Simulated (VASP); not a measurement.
A run of VASP 6.6.1 is set up as follows.

Contents of POSCAR:

```
LaAs
1.0
    0.0000000000      3.2221692208      3.2221692208
    3.2221692208      0.0000000000      3.2221692208
    3.2221692208      3.2221692208      0.0000000000
La As
1 1
Direct
    0.5000000000      0.5000000000      0.5000000000
    0.0000000000      0.0000000000      0.0000000000
```

INCAR.step1

```
SYSTEM = LaAs
ALGO = Fast
EDIFF = 1E-6
ENCUT = 520
GGA = PE
ISIF = 2
ISMEAR = -1
IVDW = 13
LASPH = .True.
LCHARG = .True.
LMAXMIX = 6
LREAL = .False.
LWAVE = .False.
NBANDS = 15
NELM = 80
PREC = Accurate
SIGMA = 0.001
```

Contents of KPOINTS.step1:

```
k-points
0
Gamma
  8 8 8
  0 0 0
```

The input INCAR.step2:

```
SYSTEM = LaAs
ALGO = Fast
EDIFF = 1E-6
ENCUT = 520
GGA = PE
ICHARG = 11
ISIF = 2
ISMEAR = -5
IVDW = 13
LASPH = .True.
LCHARG = .False.
LMAXMIX = 6
LORBIT = 10
LREAL = .False.
LWAVE = .False.
NEDOS = 1001
NELM = 80
PREC = Accurate
SIGMA = 0.001
```

File KPOINTS.step2:

```
k-points
0
Gamma
  12 12 12
  0 0 0
```

Potentials or basis: VASP PAW PBE potentials, release 64 (La, As).

Command:

```sh
$ cat potpaw_PBE.64/La/POTCAR potpaw_PBE.64/As/POTCAR > POTCAR
$ cp INCAR.step1 INCAR
$ cp KPOINTS.step1 KPOINTS
$ mpirun -np 1 vasp_std > vasp.out
$ cp INCAR.step2 INCAR
$ cp KPOINTS.step2 KPOINTS
$ mpirun -np 1 vasp_std > vasp.out
```

(1) What does it give for the dispersion energy per atom?

## Answers

(1) -0.309 eV.

The VASP run behind this (2 atoms in its input) took 3.6 min of wall time on one MPI rank of AMD EPYC 7R13 (Zen 3). The host was shared, so the time is rough.
